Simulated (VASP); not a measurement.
# LiPb (R-3m) in VASP: a series of runs, part 2 of 2

VASP 6.6.1. The steps go on from the part before.

### 4 Single point, PBEsol (strain -0.015 along x and y, +0.015 along z, atoms carried along)

File INCAR:

```
  ALGO = Normal
  EDIFF = 1E-7
  ENCUT = 520
  GGA = PS
  ISIF = 2
  ISMEAR = 0
  LASPH = True
  LCHARG = True
  LELF = True
  LREAL = False
  LVHAR = True
  LWAVE = False
  NBANDS = 16
  NELM = 60
  PREC = Accurate
  SIGMA = 0.15
```

File KPOINTS:

```
k-points
0
Gamma
  12 12 12
```

File POSCAR:

```
LiPb
1.0
    2.4560977796      1.4180287142      2.0936100500
   -2.4560977796      1.4180287142      2.0936100500
    0.0000000000     -2.8360574285      2.0936100500
Li Pb
1 1
Direct
    0.5000000000      0.5000000000      0.5000000000
    0.0000000000      0.0000000000      0.0000000000
```

The run is started by

```bash
$ cat potpaw_PBE.64/Li_sv/POTCAR potpaw_PBE.64/Pb_d/POTCAR > POTCAR
$ mpirun -np 1 vasp_std > vasp.out
```

Run time: 1.7 min. Hardware: 1 thread of AMD EPYC 7R43 (Zen 3), shared host; peak memory 0.21 GiB.

Results (log left out):

```
Free energy            : -6.5431 eV
Band gap on the k mesh : none (metal or under the smearing width)
```

Levels at points of the mesh, in eV from the Fermi level:
| k point | band 5 | band 6 | band 7 | band 8 | band 9 | band 10 | band 11 | band 12 | band 13 | band 14 |
| --- | --- | --- | --- | --- | --- | --- | --- | --- | --- | --- |
| (0.00, 0.00, 0.00) | -16.60 | -16.59 | -10.60 | 2.17 | 2.17 | 2.47 | 5.55 | 6.47 | 6.47 | 12.31 |
| (0.50, 0.00, 0.00) | -16.63 | -16.59 | -9.06 | -4.04 | 4.52 | 4.69 | 5.95 | 7.22 | 7.49 | 8.23 |
| (0.50, 0.50, 0.00) | -16.66 | -16.47 | -7.34 | -2.93 | -2.71 | 2.29 | 6.37 | 8.31 | 9.08 | 9.15 |
| (0.50, 0.50, 0.50) | -16.46 | -16.46 | -5.77 | -0.87 | -0.51 | -0.51 | 2.29 | 2.62 | 2.62 | 6.29 |

Caveat: the cutoff is under 1.25 times the usual one of these potentials, so pressure, stress and relaxed cells hold a basis-set (Pulay) error; the PAW data sets were made with another functional, which shifts forces and pressure a little.

### 5 Single point, PBEsol (strain -0.015 along x and y, +0.030 along z, atoms carried along)

File INCAR:

```
PREC     = Accurate       # precision mode
ENCUT    = 520            # plane-wave cutoff, eV
EDIFF    = 1E-7           # SCF threshold, eV
ISMEAR   = 0              # smearing method
SIGMA    = 0.15           # smearing width, eV
LREAL    = False          # projectors in reciprocal space
LASPH    = True           # aspherical terms in the spheres
NELM     = 60             # most SCF steps
ALGO     = Normal         # electronic algorithm
ISIF     = 2              # what is computed and relaxed
LWAVE    = False          # write WAVECAR
LCHARG   = True           # write CHGCAR
GGA      = PS             # functional
LELF     = True           # ELF
LVHAR    = True         
NBANDS   = 16             # bands
```

File KPOINTS:

```
regular mesh
0
Gamma
  12 12 12
```

File POSCAR:

```
LiPb
1.0
    2.4560977796      1.4180287142      2.1245501000
   -2.4560977796      1.4180287142      2.1245501000
    0.0000000000     -2.8360574285      2.1245501000
Li Pb
1 1
Direct
    0.5000000000      0.5000000000      0.5000000000
    0.0000000000      0.0000000000      0.0000000000
```

The run is started by

```bash
$ cat potpaw_PBE.64/Li_sv/POTCAR potpaw_PBE.64/Pb_d/POTCAR > POTCAR
$ mpirun -np 1 vasp_std > vasp.out
```

Wall time 1.8 min (1 thread of AMD EPYC 7R43 (Zen 3), shared host); peak memory 0.22 GiB.

It converged, with:

```
Free energy            : -6.5371 eV
Band gap on the k mesh : none (metal or under the smearing width)
```

Levels at points of the mesh, in eV from the Fermi level:
| k point | band 6 | band 7 | band 8 | band 9 | band 10 | band 11 | band 12 | band 13 |
| --- | --- | --- | --- | --- | --- | --- | --- | --- |
| (0.00, 0.00, 0.00) | -16.58 | -10.51 | 2.14 | 2.14 | 2.54 | 5.43 | 6.45 | 6.45 |
| (0.50, 0.00, 0.00) | -16.58 | -9.00 | -3.97 | 4.42 | 4.65 | 5.84 | 7.13 | 7.52 |
| (0.50, 0.50, 0.00) | -16.46 | -7.34 | -2.90 | -2.62 | 2.29 | 6.18 | 8.25 | 9.07 |
| (0.50, 0.50, 0.50) | -16.46 | -5.82 | -0.92 | -0.44 | -0.44 | 2.26 | 2.67 | 2.67 |

Caveat: the cutoff is under 1.25 times the usual one of these potentials, so pressure, stress and relaxed cells hold a basis-set (Pulay) error; the PAW data sets were made with another functional, which shifts forces and pressure a little. The run has no spin-orbit coupling, so splittings on Pb are missing.

### 6 Single point, PBEsol (strain +0.015 along x and y, -0.030 along z, atoms carried along)

File INCAR:

```
ALGO = Normal ; EDIFF = 1E-6
ENCUT = 520 ; GGA = PS
ISIF = 2 ; ISMEAR = 0
LASPH = True ; LCHARG = False
LREAL = False ; LWAVE = False
NBANDS = 16 ; NELM = 100
PREC = Accurate ; SIGMA = 0.15
```

File KPOINTS:

```
k-points
0
Gamma
  12 12 12
```

File POSCAR:

```
LiPb
1.0
    2.5309027882      1.4612174060      2.0007899000
   -2.5309027882      1.4612174060      2.0007899000
    0.0000000000     -2.9224348121      2.0007899000
Li Pb
1 1
Direct
    0.5000000000      0.5000000000      0.5000000000
    0.0000000000      0.0000000000      0.0000000000
```

Potentials or basis: VASP PAW PBE potentials, release 64 (Li_sv, Pb_d).

The run is started by

```bash
$ cat potpaw_PBE.64/Li_sv/POTCAR potpaw_PBE.64/Pb_d/POTCAR > POTCAR
$ mpirun -np 1 vasp_std > vasp.out
```

OUTCAR:

```text
EDIFF = 1E-6
   ENCUT = 520
   GGA = PS
   ISIF = 2
   ISMEAR = 0
   LASPH = True
   LREAL = False
   NELM = 100
   PREC = Accurate

 ion  position               nearest neighbor table
   1  0.500  0.500  0.500-   2 3.00   2 3.00   2 3.09   2 3.09   2 3.09   2 3.09   2 3.09   2 3.09

   2  0.000  0.000  0.000-   1 3.00   1 3.00   1 3.09   1 3.09   1 3.09   1 3.09   1 3.09   1 3.09

  LATTYP: Found a trigonal (rhomboedric) cell.
 ALAT       =     3.5417206913
 COS(alpha) =    -0.0212975894
[... 647 lines left out ...]

------------------------ aborting loop because EDIFF is reached ----------------------------------------

  FORCE on cell =-STRESS in cart. coord.  units (eV):
  Direction    XX          YY          ZZ          XY          YZ          ZX
  --------------------------------------------------------------------------------------
  -------------------------------------------------------------------------------------
  Total       -0.3391896     -0.3391896      0.0059831     -0.0000000     -0.0000000      0.0000000
  in kB      -12.2408084    -12.2408084      0.2159215     -0.0000000     -0.0000000      0.0000000
  external PRESSURE =      -8.0885651 kB  Pullay stress =       0.0000000 kB

 VOLUME and BASIS-vectors are now :
 -----------------------------------------------------------------------------
  energy-cutoff  :      520.00
  volume of cell :       44.40
      direct lattice vectors                 reciprocal lattice vectors
     2.530902788  1.461217406  2.000789900     0.197557963  0.114060143  0.166600868
    -2.530902788  1.461217406  2.000789900    -0.197557963  0.114060143  0.166600868
     0.000000000 -2.922434812  2.000789900     0.000000000 -0.228120287  0.166600868

 POSITION                                       TOTAL-FORCE (eV/Angst)
 -----------------------------------------------------------------------------------
      0.00000     -0.00000      3.00118         0.000000     -0.000000      0.000000
      0.00000      0.00000      0.00000        -0.000000      0.000000     -0.000000
 -----------------------------------------------------------------------------------
    total drift:                               -0.000000     -0.000000      0.000000

  FREE ENERGIE OF THE ION-ELECTRON SYSTEM (eV)
  ---------------------------------------------------
  free  energy   TOTEN  =        -6.5433672757 eV

  energy  without entropy=       -6.5334277686  energy(sigma->0) =       -6.53839752
```

OSZICAR:

```text
N       E                     dE             d eps       ncg     rms          rms(c)
DAV:   1     0.131596048171E+03    0.13160E+03   -0.77365E+03  6048   0.114E+03
DAV:   2     0.245661595285E+01   -0.12914E+03   -0.12428E+03  6600   0.306E+02
DAV:   3    -0.640087864729E+01   -0.88575E+01   -0.87566E+01 11400   0.723E+01
DAV:   4    -0.659664972568E+01   -0.19577E+00   -0.19546E+00  7168   0.856E+00
DAV:   5    -0.660362162409E+01   -0.69719E-02   -0.69686E-02  9904   0.162E+00    0.125E+00
DAV:   6    -0.655533795315E+01    0.48284E-01   -0.61122E-02  7848   0.378E+00    0.597E-01
DAV:   7    -0.654432216723E+01    0.11016E-01   -0.21744E-02  8576   0.197E+00    0.170E-01
DAV:   8    -0.654336181041E+01    0.96036E-03   -0.16150E-03  9248   0.521E-01    0.190E-02
DAV:   9    -0.654336852001E+01   -0.67096E-05   -0.13518E-04  8368   0.107E-01    0.146E-02
DAV:  10    -0.654336661214E+01    0.19079E-05   -0.47892E-06  9032   0.223E-02    0.537E-03
DAV:  11    -0.654336727573E+01   -0.66359E-06   -0.72248E-07  6440   0.108E-02
   1 F= -.65433673E+01 E0= -.65383975E+01  d E =-.993951E-02
```

It took 91 s on 1 thread of AMD EPYC 7R43 (Zen 3), shared host; peak memory 0.21 GiB.

Results:

| Property | Result |
| --- | --- |
| Free energy | -6.5434 eV |
| Band gap on the k mesh | none (metal or under the smearing width) |

Caveat: the cutoff is under 1.25 times the usual one of these potentials, so pressure, stress and relaxed cells hold a basis-set (Pulay) error; the PAW data sets were made with another functional, which shifts forces and pressure a little. The run has no spin-orbit coupling, so splittings on Pb are missing.

### 7 The runs side by side

| cell | gap on the mesh (eV) |
| --- | --- |
| strain -0.015 along x and y, +0.000 along z, atoms carried along | none |
| strain +0.000 along x and y, -0.015 along z, atoms carried along | none |
| strain -0.015 along x and y, +0.015 along z, atoms carried along | none |
| strain -0.015 along x and y, +0.030 along z, atoms carried along | none |
| strain +0.015 along x and y, -0.030 along z, atoms carried along | none |

Alike in all rows: task single point; level PBEsol; potentials or basis VASP PAW PBE potentials, release 64 (Li_sv, Pb_d); no spin polarisation; k mesh 12 × 12 × 12; cutoff (eV) 520; smearing gaussian 0.15 eV.

Caveats: the cutoff is under 1.25 times the usual one of these potentials, so pressure, stress and relaxed cells hold a basis-set (Pulay) error; the PAW data sets were made with another functional, which shifts forces and pressure a little.

Total energies depend on the potentials used, so only differences within one code and one set of settings carry meaning.
